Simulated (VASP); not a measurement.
# CsRb (Cmmm) in VASP: notebook, part 2 of 3

VASP 6.6.1. Earlier steps stand in the parts before.

**3. Single point, PBEsol**

This run uses another cell than the first one, of 97.00 Å³/atom.

Contents of INCAR:

```
SYSTEM = CsRb
PREC = Accurate
ENCUT = 520
EDIFF = 1E-6
ISMEAR = 0
SIGMA = 0.1
LREAL = .FALSE.
LASPH = .TRUE.
NELM = 60
ALGO = Fast
ISIF = 2
LWAVE = .FALSE.
LCHARG = .FALSE.
GGA = PS
NBANDS = 26
```

Contents of KPOINTS:

```
Automatic mesh
0
G
  8 6 6
  0 0 0
```

Contents of POSCAR:

```
CsRb
1.0
    5.8356346454      0.0000000000      0.0000000000
    0.0000000000      8.2166085644      0.0000000000
    0.0000000000      0.0000000000      8.0917486601
Cs Rb
2 2
Direct
    0.0000000000      0.0000000000      0.0000000000
    0.5000000000      0.5000000000      0.0000000000
    0.5000000000      0.0000000000      0.5000000000
    0.0000000000      0.5000000000      0.5000000000
```

Potentials or basis: VASP PAW PBE potentials, release 64 (Cs_sv, Rb_sv).

Run with:

```
cat potpaw_PBE.64/Cs_sv/POTCAR potpaw_PBE.64/Rb_sv/POTCAR > POTCAR
mpirun -np 1 vasp_std > vasp.out
```

Wall time 17 min (1 thread of Intel Xeon Platinum 8488C (Sapphire Rapids), shared host); peak memory 0.91 GiB.

The run converged. Its results:

| Item | Value |
| --- | --- |
| Free energy | -3.9322 eV |
| Pressure | 0.0 GPa |
| Band gap on the k mesh | zero (bands 18 and 19 overlap by 0.85 eV) |

Levels at points of the mesh, in eV from the Fermi level:
```tsv
k point	band 14	band 15	band 16	band 17	band 18	band 19	band 20	band 21	band 22	band 23
(0.00, 0.00, 0.00)	-10.57	-10.54	-10.51	-1.89	0.04	0.12	0.86	0.86	0.88	0.94
(0.50, 0.00, 0.00)	-10.61	-10.58	-10.58	-0.55	-0.55	1.11	1.11	1.11	1.11	1.12
(0.00, 0.50, 0.00)	-10.59	-10.58	-10.58	-1.18	-1.18	0.74	0.74	0.88	0.88	1.90
(0.50, 0.50, 0.00)	-10.58	-10.53	-10.53	-0.08	-0.08	0.05	0.05	1.04	1.04	1.40
(0.00, 0.00, 0.50)	-10.57	-10.54	-10.51	-1.16	-1.15	0.49	0.59	0.98	1.15	1.82
(0.50, 0.00, 0.50)	-10.61	-10.58	-10.58	-0.11	-0.11	0.12	0.12	1.29	1.29	1.32
(0.00, 0.50, 0.50)	-10.59	-10.58	-10.58	-0.59	-0.59	-0.46	-0.46	1.68	1.68	2.05
(0.50, 0.50, 0.50)	-10.58	-10.53	-10.53	-0.03	-0.03	0.19	0.19	0.80	0.80	0.97
```

Caveat: the PAW data sets were made with another functional, which shifts forces and pressure a little; spin-orbit coupling is left out, which moves the levels of the heavy elements.

**4. Single point, PBEsol (strain along c alone, the other axes held: +1.0 %)**

Contents of INCAR:

```
PREC = Accurate
ENCUT = 520
EDIFF = 1E-6
ISMEAR = 0
SIGMA = 0.1
LREAL = F
LASPH = T
NELM = 80
ALGO = Fast
ISIF = 2
LWAVE = F
LCHARG = F
GGA = PS
NBANDS = 26
```

Contents of KPOINTS:

```
Automatic mesh
0
Gamma
  8 6 6
```

POSCAR: that of step 3 with these lines changed.

```diff
@@ -4,3 +4,3 @@
     0.0000000000      8.2166085644      0.0000000000
-    0.0000000000      0.0000000000      8.0917486601
+    0.0000000000      0.0000000000      8.1726661467
 Cs Rb
```

Potentials or basis: VASP PAW PBE potentials, release 64 (Cs_sv, Rb_sv).

Run with:

```
cat potpaw_PBE.64/Cs_sv/POTCAR potpaw_PBE.64/Rb_sv/POTCAR > POTCAR
mpirun -np 1 vasp_std > vasp.out
```

OUTCAR:

```text
PREC = Accurate
   ENCUT = 520
   EDIFF = 1E-6
   ISMEAR = 0
   LREAL = F
   LASPH = T
   NELM = 80
   ISIF = 2
   GGA = PS

 ion  position               nearest neighbor table
   1  0.000  0.000  0.000-
   2  0.500  0.500  0.000-
   3  0.500  0.000  0.500-   4 5.04   4 5.04   4 5.04   4 5.04
   4  0.000  0.500  0.500-   3 5.04   3 5.04   3 5.04   3 5.04

  LATTYP: Found a simple orthorhombic cell.
 ALAT       =     5.8356346454
 B/A-ratio  =     1.4004759796
 C/A-ratio  =     1.4080059948

  Lattice vectors:

 A1 = (  -5.8356346454,   0.0000000000,   0.0000000000)
 A2 = (   0.0000000000,   0.0000000000,   8.1726661467)
 A3 = (   0.0000000000,   8.2166085644,   0.0000000000)

Analysis of symmetry for initial positions (statically):
=====================================================================
 Subroutine PRICEL returns following result:

  LATTYP: Found a base centered orthorhombic cell.
 ALAT       =     5.8356346454
 B/A-ratio  =     1.4080059948
 C/A-ratio  =     1.4004759796

  Lattice vectors:

 A1 = (   2.9178173227,  -4.1083042822,   0.0000000000)
 A2 = (   2.9178173227,   4.1083042822,   0.0000000000)
 A3 = (   0.0000000000,   0.0000000000,   8.1726661467)

   2 primitive cells build up your supercell.

 Routine SETGRP: Setting up the symmetry group for a
 simple orthorhombic supercell.

 Subroutine GETGRP returns: Found  8 space group operations
 (whereof  8 operations were pure point group operations)
 out of a pool of  8 trial point group operations.

The static configuration has the point symmetry D_2h.

Analysis of symmetry for dynamics (positions and initial velocities):
=====================================================================
 Subroutine PRICEL returns following result:

  LATTYP: Found a base centered orthorhombic cell.
 ALAT       =     5.8356346454
 B/A-ratio  =     1.4080059948
 C/A-ratio  =     1.4004759796

  Lattice vectors:

 A1 = (   2.9178173227,  -4.1083042822,   0.0000000000)
 A2 = (   2.9178173227,   4.1083042822,   0.0000000000)
 A3 = (   0.0000000000,   0.0000000000,   8.1726661467)

   2 primitive cells build up your supercell.

 Routine SETGRP: Setting up the symmetry group for a
 simple orthorhombic supercell.

 Subroutine GETGRP returns: Found  8 space group operations
 (whereof  8 operations were pure point group operations)
 out of a pool of  8 trial point group operations.

The dynamic configuration has the point symmetry D_2h.

 Subroutine INISYM returns: Found  8 space group operations
 (whereof  8 operations are pure point group operations),
 and found     2 'primitive' translations

----------------------------------------------------------------------------------------

                                     Primitive cell

  volume of cell :     195.9361

  direct lattice vectors                    reciprocal lattice vectors
     2.917817323 -4.108304282  0.000000000     0.171360968 -0.121704715  0.000000000
     2.917817323  4.108304282  0.000000000     0.171360968  0.121704715  0.000000000
     0.000000000  0.000000000  8.172666147     0.000000000  0.000000000  0.122359091
[... 33 lines left out ...]

 Subroutine IBZKPT returns following result:
 ===========================================

 Found     80 irreducible k-points:

 Following reciprocal coordinates:
            Coordinates               Weight
  0.000000  0.000000  0.000000      1.000000
  0.125000  0.000000  0.000000      2.000000
  0.250000  0.000000  0.000000      2.000000
  0.375000  0.000000  0.000000      2.000000
  0.500000  0.000000  0.000000      1.000000
  0.000000  0.166667  0.000000      2.000000
[... 16 lines left out ...]
  0.250000  0.000000  0.166667      4.000000
  0.375000  0.000000  0.166667      4.000000
 [... further k-points ...]
   k-points           NKPTS =     80   k-points in BZ     NKDIM =     80   number of bands    NBANDS=     26
   number of dos      NEDOS =    301   number of ions     NIONS =      4
   total plane-waves  NPLWV = 196608
   dimension x,y,z NGX =    48 NGY =   64 NGZ =   64
   dimension x,y,z NGXF=    96 NGYF=  128 NGZF=  128
   ions per type =               2   2
   NGX,Y,Z   is equivalent  to a cutoff of  13.67, 12.95, 13.02 a.u.
   NGXF,Y,Z  is equivalent  to a cutoff of  27.35, 25.90, 26.04 a.u.
 SYSTEM =  unknown system
   PREC   = accura    normal or accurate (medium, high low for compatibility)
   ISTART =      0    job   : 0-new  1-cont  2-samecut
   ICHARG =      2    charge: 1-file 2-atom 10-const
   ISPIN  =      1    spin polarized calculation?
   LNONCOLLINEAR =      F non collinear calculations
   LSORBIT =      F    spin-orbit coupling
   LASPH  =      T    aspherical Exc in radial PAW
   ENCUT  =  520.0 eV  38.22 Ry    6.18 a.u.  10.85 15.28 15.20*2*pi/ulx,y,z
   NELM   =     80;   NELMIN=  2; NELMDL= -5     # of ELM steps
   EDIFF  = 0.1E-05   stopping-criterion for ELM
   LREAL  =      F    real-space projection
   EDIFFG = 0.1E-04   stopping-criterion for IOM
   NSW    =      0    number of steps for IOM
   IBRION =     -1    ionic relax: 0-MD 1-quasi-New 2-CG
   NFREE  =      0    steps in history (QN), initial steepest desc. (CG)
   ISIF   =      2    stress and relaxation
   ISYM   =      2    0-nonsym 1-usesym 2-fastsym
   POTIM  = 0.5000    time-step for ionic-motion
   TEBEG  =    0.0;   TEEND  =   0.0 temperature during run
   PSTRESS=    0.0 pullay stress
   NELECT =      36.0000    total number of electrons
   NUPDOWN=      -1.0000    fix difference up-down
   EMIN   =  10.00;   EMAX   =-10.00  energy-range for DOS
   EFERMI =   0.00;   METHOD = LEGACY
   ISMEAR =     0;   SIGMA  =   0.10  broadening in eV -4-tet -1-fermi 0-gaus
   EFERMI_NEDOS =   21; number of points for ismear=-14 and -15
   IALGO  =     68    algorithm
   IMIX   =      4    mixing-type and parameters
     AMIX     =   0.40;   BMIX     =  1.00
     AMIX_MAG =   1.60;   BMIX_MAG =  1.00
  volume/ion in A,a.u.               =      97.97       661.12
  Fermi-wavevector in a.u.,A,eV,Ry     =   0.738688  1.395917  7.424148  0.545659
  Thomas-Fermi vector in A             =   1.832670
   LORBIT       =      0    0 simple, 1 ext, 2 COOP (PROOUT), +10 PAW based schemes
   GGA     = PS    functional components
   LHFCALC =     F    Hartree Fock is set to
   AEXX    =    0.0000 exact exchange contribution
   IVDW    =     0    specifies the selected vdW correction
   LEPSILON=     F    determine dielectric tensor
   LRPA    =     F    only Hartree local field effects (RPA)
 non-spin polarized calculation
 RMM-DIIS sequential band-by-band and
 Gauss-broadening in eV      SIGMA  =   0.10
  energy-cutoff  :      520.00
  volume of cell :      391.87
 maximum number of plane-waves:     10596
 NGX is ok and might be reduce to    48
   NGX = 21   NGY = 31   NGZ = 31

 number of electron      36.0000004 magnetization

 Free energy of the ion-electron system (eV)
  ---------------------------------------------------
  ext. energy  EPLUGINS =         0.00000000
  ---------------------------------------------------
  free energy    TOTEN  =        -3.93204451 eV

  energy without entropy =       -3.90935374  energy(sigma->0) =       -3.92069913

 E-fermi :   0.3039     XC(G=0):  -5.6274

 val. band max:        0.2991349732   @ k =   0.5000   0.5000   0.3333
 cond. band min:       0.3053727516   @ k =   0.3750   0.3333   0.1667
 fundamental gap:      0.0062377784
 Fermi energy:         0.3038764601

 k-point     1 :       0.0000    0.0000    0.0000
  band No.  band energies     occupation
      1     -28.5407      2.00000
      2     -28.5381      2.00000
      3     -23.5127      2.00000
      4     -23.5005      2.00000
      5     -12.6550      2.00000
      6     -12.6474      2.00000
[... 685 lines left out ...]
     25       1.6754      0.00000
     26       2.4305      0.00000

 [... further k-points ...]

------------------------ aborting loop because EDIFF is reached ----------------------------------------

  FORCE on cell =-STRESS in cart. coord.  units (eV):
  Direction    XX          YY          ZZ          XY          YZ          ZX
  --------------------------------------------------------------------------------------
  -------------------------------------------------------------------------------------
  Total       -0.1279769     -0.0834177     -0.0850630      0.0000000      0.0000000      0.0000000
  in kB       -0.5232361     -0.3410551     -0.3477817      0.0000000      0.0000000      0.0000000
  external PRESSURE =      -0.4040243 kB  Pullay stress =       0.0000000 kB

 VOLUME and BASIS-vectors are now :
 -----------------------------------------------------------------------------
  energy-cutoff  :      520.00
  volume of cell :      391.87
      direct lattice vectors                 reciprocal lattice vectors
     5.835634645  0.000000000  0.000000000     0.171360968  0.000000000  0.000000000
     0.000000000  8.216608564  0.000000000     0.000000000  0.121704715  0.000000000
     0.000000000  0.000000000  8.172666147     0.000000000  0.000000000  0.122359091

 POSITION                                       TOTAL-FORCE (eV/Angst)
 -----------------------------------------------------------------------------------
      0.00000      0.00000      0.00000         0.000000      0.000000      0.000000
      2.91782      4.10830      0.00000         0.000000      0.000000      0.000000
      2.91782      0.00000      4.08633        -0.000000      0.000000     -0.000000
      0.00000      4.10830      4.08633         0.000000     -0.000000      0.000000
 -----------------------------------------------------------------------------------
    total drift:                                0.000000      0.000000     -0.000000

  FREE ENERGIE OF THE ION-ELECTRON SYSTEM (eV)
  ---------------------------------------------------
  free  energy   TOTEN  =        -3.9320445130 eV

  energy  without entropy=       -3.9093537421  energy(sigma->0) =       -3.92069913
```

stdout:

```text
POSCAR found type information on POSCAR CsRb
 POSCAR found :  2 types and       4 ions
 scaLAPACK will be used
 -----------------------------------------------------------------------------
|                                                                             |
|                                                                             |
|     You enforced a specific xc type in the INCAR file but a different       |
|     I HOPE YOU KNOW WHAT YOU ARE DOING!                                     |
|                                                                             |
 -----------------------------------------------------------------------------

 LDA part: xc-table for (Slater+PW92), standard interpolation
 POSCAR, INCAR and KPOINTS ok, starting setup
 FFT: planning ... GRIDC
 FFT: planning ... GRID_SOFT
 FFT: planning ... GRID
 WAVECAR not read
 entering main loop
WARNING in EDDRMM: call to ZHEGV failed, returncode =   6  3     24
```

Wall time 9.7 min (1 thread of AMD EPYC 7R13 (Zen 3), shared host); peak memory 0.9 GiB.

What came out:

```yaml
Free_energy: -3.9320 eV
Pressure: 0.0 GPa
Band_gap_on_the_k_mesh: zero (bands 18 and 19 overlap by 0.87 eV)
```

Caveat: the cell differs from its parent crystal (strain along c alone, the other axes held: +1.0 %); the PAW data sets were made with another functional, which shifts forces and pressure a little; spin-orbit coupling is left out, which moves the levels of the heavy elements.

(Part 2 of 3 ends here.)

The gap in the log of VASP goes by the Fermi energy; the results here count the filled bands.